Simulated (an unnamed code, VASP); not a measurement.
# Cross-check of Co (Cobalt) between VASP and the unnamed code, part 2 of 2

One calculation is typed for both programs; each brings its own data sets. How far apart do they land? The cell is taken from a series of runs on this material, whose earlier steps may have relaxed, scaled, displaced or heated it; both programs get it as it stands.

VASP 6.6.1 and the unnamed code.

So far. Step 3 (VASP: single point, PBE, pair 1): The run ends at a pressure of -12.85 GPa.

### 5. The unnamed code: single point, PBE, pair 2

Level of this step: the unnamed code beside VASP: Kohn-Sham DFT, plane waves, PBE (unnamed code).

With cell and atoms fixed, the geometry can't cause a difference; cores, projectors, grids and the points listed under the comparison can.

The cell is taken from a series of runs on this material, whose earlier steps may have relaxed, scaled, displaced or heated it; both programs get it as it stands.

Contents of input.yaml:

```yaml
crystal:
  lattice:
    - [2.5074, 0.0, 0.0]
    - [-1.2537, 2.1714720974, 0.0]
    - [0.0, 0.0, 4.0699]
  atoms:
    - { symbol: Co, position: [0.3333333333, 0.6666666667, 0.25], spin: 2.095 }
    - { symbol: Co, position: [0.6666666667, 0.3333333333, 0.75], spin: 2.095 }
magnetization:
  spin_polarized: true
  initial_magnetization: 4.19
  spin_locking: { lock_magnetization: hard }
kpoints:
  mp_grid: { grid: [18, 18, 10] }
hamiltonian:
  xc: pbe
scf:
  occupations: { method: fermi_dirac, width: 0.05 }
  max_iter: 120
  convergence: { dr2_threshold: 1.0e-08 }
basis:
  ecutwfc: 420.0
```

Started as:

```
$ dft run input.yaml --threads 1 --pin off --max-ram 2560MiB --backend cpu --events-out ev --progress --plain --runs-dir out
```

Numbers of over 12 decimals in the logs are rounded to 6 here.

The log of the run:

```text
[...]
Crystal: 2 atoms, lattice volume = 22.160 Å³
Basis set: ecut = 420 eV, 415 PW (Γ)
Bands: 24, of which v1, the nominal top of the filled ones, is band 17 counted from 1 (16 counted from 0)
Symmetry: 24 space group operations
[...]
k-points: 222 of 3240
[...]
Starting moments: Σ|m| = 4.19 μB on 2 of 2 sites
[...]
Magnetization: 4.1900 μB (19.0950 up, 14.9050 down)
Absolute magnetization: 4.2736 μB (∫|ρ↑−ρ↓|, with the PAW one-centre terms)
[...]
Per-site moments (μB) at R_I (Å): [(2.107310, 1.030153), (2.107310, 1.030153)]
Free energy (F): -10251.949686 eV
[...]
Internal energy: -10251.933067 eV  (E = F + TS)
E sigma→0 (E₀):  -10251.941377 eV
Entropy (-TS):   -0.016619 eV (-8.309 meV/atom)
Fermi energy:    18.804804 (↑ 19.592776, ↓ 18.016832) eV
[...]
[key lines of the parts left out:]
SCF converged after 11 iterations
```

Wall time 16 s (1 thread of Arm Neoverse V1, shared host); peak memory 0.44 GiB.

### 6. VASP: single point, PBE, pair 2

The same cell, functional, mesh and smearing now go to VASP, with its own data sets.

Contents of INCAR:

```
SYSTEM = Co
PREC = Accurate
ENCUT = 520
EDIFF = 1E-06
NELM = 200
ISMEAR = -1
SIGMA = 0.05
LREAL = .FALSE.
ALGO = Normal
GGA = PE
NBANDS = 19
ISPIN = 2
MAGMOM = 2.11 2.11
LASPH = .TRUE.
LMAXMIX = 4
LORBIT = 11
LWAVE = .FALSE.
LCHARG = .FALSE.
ISIF = 2
NUPDOWN = 4.19
GGA_COMPAT = .FALSE.
KPAR = 2
```

Contents of POSCAR:

```
Co
1.0
    2.5074000000      0.0000000000      0.0000000000
   -1.2537000000      2.1714720974      0.0000000000
    0.0000000000      0.0000000000      4.0699000000
Co
2
Direct
    0.3333333334      0.6666666668      0.2500000000
    0.6666666668      0.3333333334      0.7500000000
```

Contents of KPOINTS:

```
Automatic mesh
0
Gamma
18 18 10
0 0 0
```

The projector-augmented-wave data sets are Co (PBE family, release 64).

Started as:

```
$ mpirun -np 2 vasp_std
```

The log of the run:

```text
[... set-up lines as in an earlier step ...]
 entering main loop
       N       E                     dE             d eps       ncg     rms          rms(c)
DAV:   1     0.856225840105E+02    0.85623E+02   -0.81448E+03 17656   0.126E+03
DAV:   2    -0.118682825281E+02   -0.97491E+02   -0.89884E+02 17034   0.223E+02
DAV:   3    -0.158033220345E+02   -0.39350E+01   -0.38253E+01 18646   0.563E+01
DAV:   4    -0.158626759708E+02   -0.59354E-01   -0.59317E-01 21079   0.591E+00
[...]
DAV:  12    -0.136946193612E+02   -0.61169E-05   -0.33639E-06 21318   0.179E-02    0.145E-02
DAV:  13    -0.136946164374E+02    0.29238E-05   -0.10286E-06 11239   0.158E-02    0.501E-03
DAV:  14    -0.136946171241E+02   -0.68670E-06   -0.54826E-07  9450   0.756E-03
   1 F= -.13694617E+02 E0= -.13686106E+02  d E =-.170226E-01  mag=     4.1900
```

OUTCAR, selected parts (step 6):

```text
  Total        0.5186734      0.5186734      1.0000452      0.0000000      0.0000000      0.0000000
  in kB       37.5010118     37.5010118     72.3050475      0.0000000      0.0000000      0.0000000
  external PRESSURE =      49.1023570 kB  Pullay stress =       0.0000000 kB

 POSITION                                       TOTAL-FORCE (eV/Angst)
 -----------------------------------------------------------------------------------
      0.00000      1.44765      1.01747        -0.000000     -0.000000      0.000000
      1.25370      0.72382      3.05242         0.000000      0.000000      0.000000
 -----------------------------------------------------------------------------------
    total drift:                                0.000000      0.000000      0.000000

  FREE ENERGIE OF THE ION-ELECTRON SYSTEM (eV)
  ---------------------------------------------------
  free  energy   TOTEN  =       -13.6946171241 eV

  energy  without entropy=      -13.6775944850  energy(sigma->0) =      -13.68610580

 magnetization (x)
# of ion       s       p       d       tot
------------------------------------------
    1        0.009   0.010   2.060   2.078
    2        0.009   0.010   2.060   2.078
--------------------------------------------------
tot          0.017   0.020   4.120   4.157

[... 1 part as in an earlier step ...]

[... 2 further parts left out ...]
[key lines of the parts left out:]
E-fermi :   9.7357
```

The run ends at a pressure of 4.91 GPa.

### 7. Comparison

What differs besides the data sets and the points named for the pairs above, as far as they apply: the data sets hold 34 valence electrons in the unnamed code (on its default PAW (the set named soft_2) files) and 18 in VASP. Total energies have different zeros and are not compared.

Both answers:

```csv
quantity,unnamed code,VASP,difference
"total moment, fixed by the input (μB)",4.19,4.19,0.00
moment on Co1 (μB),2.11,2.08,+0.03
moment on Co2 (μB),2.11,2.08,+0.03
```

### 8. The unnamed code: single point, PBE, pair 3

A single point takes one fixed geometry, so differences don't come from the geometry; what else differs is listed under the comparison.

The cell is taken from a series of runs on this material, whose earlier steps may have relaxed, scaled, displaced or heated it; both programs get it as it stands.

Contents of input.yaml:

```yaml
crystal:
  lattice:
    - [2.5074, 0.0, 0.0]
    - [-1.2537, 2.1714720974, 0.0]
    - [0.0, 0.0, 4.0699]
  atoms:
    - { symbol: Co, position: [0.3333333333, 0.6666666667, 0.25], spin: 1.69 }
    - { symbol: Co, position: [0.6666666667, 0.3333333333, 0.75], spin: 1.69 }
magnetization:
  spin_polarized: true
kpoints:
  mp_grid: { grid: [18, 18, 10] }
hamiltonian:
  xc: pbe
scf:
  occupations: { method: fermi_dirac, width: 0.05 }
  max_iter: 120
  convergence: { dr2_threshold: 1.0e-10 }
basis:
  ecutwfc: 420.0
```

Started as:

```
$ dft run input.yaml --threads 1 --pin off --max-ram 2560MiB --backend cpu --events-out ev --progress --plain --runs-dir out
```

The log of the run:

```text
[...]
Crystal: 2 atoms, lattice volume = 22.160 Å³
Basis set: ecut = 420 eV, 415 PW (Γ)
Bands: 23, of which v1, the nominal top of the filled ones, is band 17 counted from 1 (16 counted from 0)
Symmetry: 24 space group operations
[...]
k-points: 222 of 3240
[...]
Starting moments: Σ|m| = 3.38 μB on 2 of 2 sites
[...]
SCF converged after 12 iterations
Magnetization: 3.2227 μB (18.6114 up, 15.3886 down)
Absolute magnetization: 3.5725 μB (∫|ρ↑−ρ↓|, with the PAW one-centre terms)
[...]
Per-site moments (μB) at R_I (Å): [(1.691174, 1.030153), (1.691174, 1.030153)]
Free energy (F): -10252.305408 eV
[...]
Internal energy: -10252.291053 eV  (E = F + TS)
E sigma→0 (E₀):  -10252.298230 eV
Entropy (-TS):   -0.014355 eV (-7.177 meV/atom)
Fermi energy:    18.239668 eV
[...]
```

It took 17 s on 1 thread of Arm Neoverse V1, shared host; peak memory 0.43 GiB.

### 9. VASP: single point, PBE, pair 3

The same cell, functional, mesh and smearing now go to VASP, with its own data sets.

Edit INCAR of step 6 so:

```diff
@@ -10,5 +10,5 @@
 GGA = PE
-NBANDS = 19
+NBANDS = 18
 ISPIN = 2
-MAGMOM = 2.11 2.11
+MAGMOM = 1.69 1.69
 LASPH = .TRUE.
@@ -19,3 +19,2 @@
 ISIF = 2
-NUPDOWN = 4.19
 GGA_COMPAT = .FALSE.
```

POSCAR is that of step 6.

KPOINTS is that of step 6.

Started as:

```
$ mpirun -np 2 vasp_std
```

The log of the run:

```text
[... set-up lines as in an earlier step ...]
 entering main loop
       N       E                     dE             d eps       ncg     rms          rms(c)
DAV:   1     0.814652337268E+02    0.81465E+02   -0.80774E+03 16616   0.131E+03
DAV:   2    -0.128530104507E+02   -0.94318E+02   -0.85775E+02 16048   0.226E+02
DAV:   3    -0.161547212393E+02   -0.33017E+01   -0.31798E+01 17762   0.546E+01
DAV:   4    -0.162058129305E+02   -0.51092E-01   -0.51058E-01 20564   0.571E+00
[...]
DAV:  11    -0.140706125194E+02   -0.18109E-04   -0.64460E-05 18396   0.804E-02    0.306E-02
DAV:  12    -0.140706101476E+02    0.23717E-05   -0.36948E-06 18480   0.211E-02    0.165E-02
DAV:  13    -0.140706097413E+02    0.40634E-06   -0.18352E-06 13748   0.197E-02
   1 F= -.14070610E+02 E0= -.14063321E+02  d E =-.145770E-01  mag=     3.2094
```

Hardware: 2 MPI ranks of AMD EPYC 7R43 (Zen 3), shared host.

Parts of OUTCAR (step 9):

```text
  Total       -0.6494417     -0.6494417     -0.7555640      0.0000000     -0.0000000      0.0000000
  in kB      -46.9557887    -46.9557887    -54.6286202      0.0000000     -0.0000000      0.0000000
  external PRESSURE =     -49.5133992 kB  Pullay stress =       0.0000000 kB

 POSITION                                       TOTAL-FORCE (eV/Angst)
 -----------------------------------------------------------------------------------
      0.00000      1.44765      1.01747         0.000000      0.000000     -0.000000
      1.25370      0.72382      3.05242        -0.000000      0.000000      0.000000
 -----------------------------------------------------------------------------------
    total drift:                                0.000000      0.000000      0.000000

  FREE ENERGIE OF THE ION-ELECTRON SYSTEM (eV)
  ---------------------------------------------------
  free  energy   TOTEN  =       -14.0706097413 eV

  energy  without entropy=      -14.0560327740  energy(sigma->0) =      -14.06332126

 magnetization (x)
# of ion       s       p       d       tot
------------------------------------------
    1       -0.015  -0.056   1.701   1.630
    2       -0.015  -0.056   1.701   1.630
--------------------------------------------------
tot         -0.030  -0.111   3.402   3.260

[... 1 part as in an earlier step ...]

[... 2 further parts left out ...]
[key lines of the parts left out:]
E-fermi :   9.9652
```

The run ends at a pressure of -4.95 GPa.

### 10. Comparison

What differs besides the data sets and the points named for the pairs above, as far as they apply: the data sets hold 34 valence electrons in the unnamed code (on its default PAW (the set named soft_2) files) and 18 in VASP. Total energies have different zeros and are not compared.

Both answers:

| quantity | unnamed code | VASP | difference |
| --- | --- | --- | --- |
| total moment (μB) | 3.22 | 3.21 | +0.01 |
| moment on Co1 (μB) | 1.69 | 1.63 | +0.06 |
| moment on Co2 (μB) | 1.69 | 1.63 | +0.06 |

### 11. Outcome

```json
{"difference in moment on Co2 (single point, PBE, pair 1)": "0.035 μB", "difference in moment on Co1 (single point, PBE, pair 2)": "0.029 μB", "difference in total moment (single point, PBE, pair 3)": "0.013 μB"}
```

In words: The difference in moment on Co2 is 0.035 μB (single point, PBE, pair 1). The data sets hold unlike numbers of valence electrons (34 in the unnamed code and 18 in VASP), so part of the differences may come from the potentials. Pairs 1 and 2 hold one cell, so they aren't independent. How closely two codes agree says nothing of how well the functional describes the real material.

[Lines on the potential files, build, host, timing and source positions are cut from VASP's logs without a mark.]

[Logs are printed without paths, hosts, clocks, repeated set-up lines and the standing remarks that a program may print on its own settings, such as how far it seeks lower states.]

[Hosts, paths, dates, database ids (printed as entryN), source tags and the programs' standing remarks are cut or masked in the printed files.]

[VASP runs that did not converge can be left out without a line of their own.]
